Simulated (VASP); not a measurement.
# Shielding tensors and field gradients of ZnF2

Wanted: the shieldings and field gradients at the nuclei of ZnF2. The cell has space group Pbcn, a computed entry that need not be the common form of this compound. The start is a computed cell from the Materials Project.

Main program and level: VASP 6.6.1; LDA; plane waves and PAW (Zn, F), in the first sound run; inputs show where later runs differ.

**1. The starting structure**

Symmetry: Pbcn, No. 60, orthorhombic system. Conventional cell: a = 4.681 Å, b = 5.656 Å, c = 5.143 Å, α = 90.00°, β = 90.00°, γ = 90.00°. Nearest to Zn lie 6 F at 1.99 to 2.08 Å. Nearest to F lie 3 Zn at 1.99 to 2.08 Å. Farther neighbours and most contacts between anions are not listed.

Coordinates:

```cif
data_structure
_symmetry_space_group_name_H-M 'Pbcn'
_symmetry_Int_Tables_number 60
_cell_length_a 4.6813
_cell_length_b 5.6562
_cell_length_c 5.1429
_cell_angle_alpha 90.000
_cell_angle_beta 90.000
_cell_angle_gamma 90.000
_cell_volume 136.18
loop_
_atom_site_label
_atom_site_type_symbol
_atom_site_symmetry_multiplicity
_atom_site_Wyckoff_symbol
_atom_site_fract_x
_atom_site_fract_y
_atom_site_fract_z
_atom_site_occupancy
Zn1 Zn 4 c 0.00000 0.16263 0.75000 1
F1 F 8 d 0.26852 0.38853 0.91941 1
```

**2. Ground state**

A ground-state run shows first whether the cell has a gap, which the next steps need; its size sets how fine their mesh has to be.

File INCAR:

```
SYSTEM = ZnF2
PREC = Accurate
ENCUT = 520
EDIFF = 1E-07
NELM = 100
ISMEAR = 0
SIGMA = 0.01
LREAL = .FALSE.
ALGO = Normal
GGA = CA
NBANDS = 64
LORBIT = 11
LWAVE = .FALSE.
LCHARG = .FALSE.
KPAR = 4
```

File POSCAR:

```
ZnF2
1.0
    4.6813470700      0.0000000000      0.0000000000
    0.0000000000      5.6562405300      0.0000000000
    0.0000000000      0.0000000000      5.1428861600
Zn F
4 8
Direct
    0.0000000000      0.1626279900      0.7500000000
    0.5000000000      0.3373720100      0.2500000000
    0.0000000000      0.8373720100      0.2500000000
    0.5000000000      0.6626279900      0.7500000000
    0.2685192500      0.3885296200      0.9194133200
    0.7685192500      0.1114703800      0.0805866800
    0.2314807500      0.1114703800      0.4194133200
    0.7314807500      0.3885296200      0.5805866800
    0.2685192500      0.6114703800      0.4194133200
    0.7685192500      0.8885296200      0.5805866800
    0.2314807500      0.8885296200      0.9194133200
    0.7314807500      0.6114703800      0.0805866800
```

File KPOINTS:

```
Automatic mesh
0
Gamma
4 4 4
0 0 0
```

PAW data sets: Zn and F (PBE family, release 64).

The run is started by

```bash
$ mpirun -np 4 vasp_std
```

The program printed:

```text
[banner, memory and clock lines left out]
running    4 mpi-ranks, on    1 nodes
 distrk:  each k-point on    1 cores,    4 groups
 distr:  one band on    1 cores,    1 groups

 POSCAR found type information on POSCAR ZnF
 POSCAR found :  2 types and      12 ions
|                                                                             |
|               ----> ADVICE to this user running VASP <----                  |
|                                                                             |
|     You enforced a specific xc type in the INCAR file but a different       |
|     [... a line on the potential file left out ...]
|     I HOPE YOU KNOW WHAT YOU ARE DOING!                                     |
|                                                                             |

 LDA part: xc-table for (Slater(with rela. corr.)+CA(PZ))
 , standard interpolation
 POSCAR, INCAR and KPOINTS ok, starting setup
 FFT: planning ... GRIDC
 FFT: planning ... GRID_SOFT
 FFT: planning ... GRID
 WAVECAR not read
 entering main loop
       N       E                     dE             d eps       ncg     rms          rms(c)
DAV:   1     0.146015517782E+04    0.14602E+04   -0.50389E+04  3480   0.224E+03
DAV:   2     0.183510335331E+03   -0.12766E+04   -0.12021E+04  3640   0.617E+02
DAV:   3    -0.464364158422E+02   -0.22995E+03   -0.22633E+03  3712   0.243E+02
DAV:   4    -0.585015466077E+02   -0.12065E+02   -0.11993E+02  4104   0.616E+01
DAV:   5    -0.586228451394E+02   -0.12130E+00   -0.12122E+00  3888   0.653E+00    0.180E+01
DAV:   6    -0.541975870418E+02    0.44253E+01   -0.10480E+01  5504   0.471E+01    0.117E+01
DAV:   7    -0.544089335531E+02   -0.21135E+00   -0.45722E+00  3776   0.102E+01    0.749E+00
DAV:   8    -0.545139568501E+02   -0.10502E+00   -0.23062E+00  5608   0.260E+01    0.368E+00
DAV:   9    -0.542745820714E+02    0.23937E+00   -0.67184E-01  5904   0.198E+01    0.691E-01
DAV:  10    -0.542868235557E+02   -0.12241E-01   -0.25621E-01  5032   0.454E+00    0.331E-01
DAV:  11    -0.542864581236E+02    0.36543E-03   -0.19257E-02  4472   0.135E+00    0.164E-01
DAV:  12    -0.542865131286E+02   -0.55005E-04   -0.43425E-03  3752   0.452E-01    0.768E-02
DAV:  13    -0.542864015648E+02    0.11156E-03   -0.38087E-04  4040   0.419E-01    0.218E-02
DAV:  14    -0.542863891659E+02    0.12399E-04   -0.13943E-04  4872   0.285E-01    0.126E-02
DAV:  15    -0.542863902471E+02   -0.10811E-05   -0.43544E-05  4936   0.863E-02    0.956E-03
DAV:  16    -0.542863901238E+02    0.12325E-06   -0.28519E-06  3824   0.968E-03    0.740E-03
DAV:  17    -0.542863901655E+02   -0.41693E-07   -0.10894E-07  2248   0.218E-03
   1 F= -.54286390E+02 E0= -.54286390E+02  d E =-.268395E-19
```

Elapsed: 28 s, on 4 MPI ranks of Intel Xeon 6975P-C (Granite Rapids), shared host; peak memory 1.2 GiB; 1.8 min of CPU time.

The logs omit lines about the potential files and the build; timing stands in the text.

From OUTCAR (step 2):

```text
ion  position               nearest neighbor table
   1  0.000  0.163  0.750-   5 1.99   8 1.99   7 2.04   6 2.04  10 2.08  11 2.08
   2  0.500  0.337  0.250-   6 1.99   7 1.99   5 2.04   8 2.04   9 2.08  12 2.08
   3  0.000  0.837  0.250-   9 1.99  12 1.99  11 2.04  10 2.04   6 2.08   7 2.08
   4  0.500  0.663  0.750-  10 1.99  11 1.99   9 2.04  12 2.04   5 2.08   8 2.08
   5  0.269  0.389  0.919-   1 1.99   2 2.04   4 2.08
   6  0.769  0.111  0.081-   2 1.99   1 2.04   3 2.08
   7  0.231  0.111  0.419-   2 1.99   1 2.04   3 2.08
   8  0.731  0.389  0.581-   1 1.99   2 2.04   4 2.08
   9  0.269  0.611  0.419-   3 1.99   4 2.04   2 2.08
  10  0.769  0.889  0.581-   4 1.99   3 2.04   1 2.08
  11  0.231  0.889  0.919-   4 1.99   3 2.04   1 2.08
  12  0.731  0.611  0.081-   3 1.99   4 2.04   2 2.08

  LATTYP: Found a simple orthorhombic cell.
 ALAT       =     4.6813470700
 B/A-ratio  =     1.0985910857
 C/A-ratio  =     1.2082506265

 Subroutine GETGRP returns: Found  8 space group operations
 (whereof  2 operations were pure point group operations)

The static configuration has the point symmetry S_2 .
 The point group associated with its full space group is D_2h.

 Found     27 irreducible k-points:

   k-points           NKPTS =     27   k-points in BZ     NKDIM =     27   number of bands    NBANDS=     64

   dimension x,y,z NGX =    36 NGY =   42 NGZ =   40
   dimension x,y,z NGXF=    72 NGYF=   84 NGZF=   80

   ENCUT  =  520.0 eV  38.22 Ry    6.18 a.u.   8.70 10.52  9.56*2*pi/ulx,y,z

   NELECT =     104.0000    total number of electrons

 k-points in reciprocal lattice and weights: Automatic mesh
   0.00000000  0.00000000  0.00000000       0.016
   0.25000000  0.00000000  0.00000000       0.031
   0.50000000  0.00000000  0.00000000       0.016
   0.00000000  0.25000000  0.00000000       0.031
   0.25000000  0.25000000  0.00000000       0.062
   0.50000000  0.25000000  0.00000000       0.031
   0.00000000  0.50000000  0.00000000       0.016
   0.25000000  0.50000000  0.00000000       0.031
   0.50000000  0.50000000  0.00000000       0.016
[...]
0.25000000  0.50000000  0.50000000       0.031
   0.50000000  0.50000000  0.50000000       0.016

 average (electrostatic) potential at core
       1 -36.4504       2 -36.4504       3 -36.4504       4 -36.4504       5 -78.4356
       6 -78.4356       7 -78.4356       8 -78.4356       9 -78.4356      10 -78.4356
      11 -78.4356      12 -78.4356

 E-fermi :  -1.5426

 k-point     1 :       0.0000    0.0000    0.0000
  band No.  band energies     occupation
    ...
     48      -2.4723      2.00000
     49      -2.0498      2.00000
     50      -1.7576      2.00000
     51      -1.6425      2.00000
     52      -1.6023      2.00000
     53       1.8273      0.00000
     54       6.6982      0.00000
     55       7.1935      0.00000
     56       7.6485      0.00000
     57       7.9907      0.00000
    ...

 k-point     2 :       0.2500    0.0000    0.0000
  band No.  band energies     occupation
    ...
     48      -2.3990      2.00000
     49      -2.2216      2.00000
     50      -1.7742      2.00000
     51      -1.6538      2.00000
     52      -1.6359      2.00000
     53       2.6946      0.00000
     54       6.3118      0.00000
     55       6.4624      0.00000
     56       6.9678      0.00000
     57       8.3956      0.00000
    ...

 k-point     3 :       0.5000    0.0000    0.0000
  band No.  band energies     occupation
    ...
     48      -2.4788      2.00000
     49      -1.9647      2.00000
     50      -1.9647      2.00000
     51      -1.7467      2.00000
     52      -1.7467      2.00000
     53       4.4569      0.00000
     54       4.4569      0.00000
     55       6.5242      0.00000
     56       6.5242      0.00000
     57       9.1093      0.00000
    ...

  Total       -4.1420503     -4.0000269     -4.2252861      0.0000000      0.0000000      0.0000000
  in kB      -48.7326840    -47.0617280    -49.7119827      0.0000000      0.0000000      0.0000000
  external PRESSURE =     -48.5021316 kB  Pullay stress =       0.0000000 kB

  energy-cutoff  :      520.00
  volume of cell :      136.18
      direct lattice vectors                 reciprocal lattice vectors
     4.681347070  0.000000000  0.000000000     0.213613728  0.000000000  0.000000000
     0.000000000  5.656240530  0.000000000     0.000000000  0.176795876  0.000000000
     0.000000000  0.000000000  5.142886160     0.000000000  0.000000000  0.194443347

 POSITION                                       TOTAL-FORCE (eV/Angst)
 -----------------------------------------------------------------------------------
      0.00000      0.91986      3.85716        -0.000000     -0.028183      0.000000
      2.34067      1.90826      1.28572        -0.000000      0.028183      0.000000
      0.00000      4.73638      1.28572        -0.000000      0.028183     -0.000000
      2.34067      3.74798      3.85716        -0.000000     -0.028183     -0.000000
      1.25703      2.19762      4.72844         0.061721     -0.017959      0.008384
      3.59771      0.63050      0.41445         0.061721      0.017959     -0.008384
      1.08364      0.63050      2.15699        -0.061721      0.017959      0.008384
      3.42432      2.19762      2.98589        -0.061721     -0.017959     -0.008384
      1.25703      3.45862      2.15699         0.061721      0.017959      0.008384
      3.59771      5.02574      2.98589         0.061721     -0.017959     -0.008384
      1.08364      5.02574      4.72844        -0.061721     -0.017959      0.008384
      3.42432      3.45862      0.41445        -0.061721      0.017959     -0.008384
 -----------------------------------------------------------------------------------
    total drift:                               -0.000000      0.000000     -0.000000

  FREE ENERGIE OF THE ION-ELECTRON SYSTEM (eV)
  ---------------------------------------------------
  free  energy   TOTEN  =       -54.2863901655 eV

  energy  without entropy=      -54.2863901655  energy(sigma->0) =      -54.28639017

 total charge
# of ion       s       p       d       tot
------------------------------------------
    1        0.348   0.373   9.952  10.673
    2        0.348   0.373   9.952  10.673
    3        0.348   0.373   9.952  10.673
    4        0.348   0.373   9.952  10.673
    5        1.726   4.334   0.000   6.059
    6        1.726   4.334   0.000   6.059
    7        1.726   4.334   0.000   6.059
    8        1.726   4.334   0.000   6.059
    9        1.726   4.334   0.000   6.059
   10        1.726   4.334   0.000   6.059
   11        1.726   4.334   0.000   6.059
   12        1.726   4.334   0.000   6.059
--------------------------------------------------
tot         15.199  36.159  39.809  91.167

[... 3 further parts left out ...]
```

The gap is read on the k-mesh alone, so it is an upper bound where the band edges lie off the mesh. The PAW data sets were made with PBE, though LDA sets exist; this is a small mismatch.

A gap read on the k-mesh alone can miss the band edges.

Numbers from this step:

```yaml
free_energy_toten: -54.2864 eV
fermi_energy: -1.543 eV
pressure: -4.850 GPa
gap_on_the_k_mesh: 3.430 eV
least_direct_gap_on_the_k_mesh: 3.430 eV
```

The cell has a gap of 3.43 eV on this mesh and a pressure of -4.9 GPa, which holds the misfit of the given cell and coordinates with this functional, and any error of cutoff, mesh and data sets. Forces of up to 0.065 eV/Å remain in these settings, with PBE data sets under LDA.

[end of part 1 of 3]

[Lines on the potential files, build, host, timing and source positions are cut from VASP's logs without a mark.]

[Logs are printed without paths, hosts, clocks, repeated set-up lines and the standing remarks that a program may print on its own settings, such as how far it seeks lower states.]

[Hosts, paths, dates, database ids (printed as entryN), source tags and the programs' standing remarks are cut or masked in the printed files.]
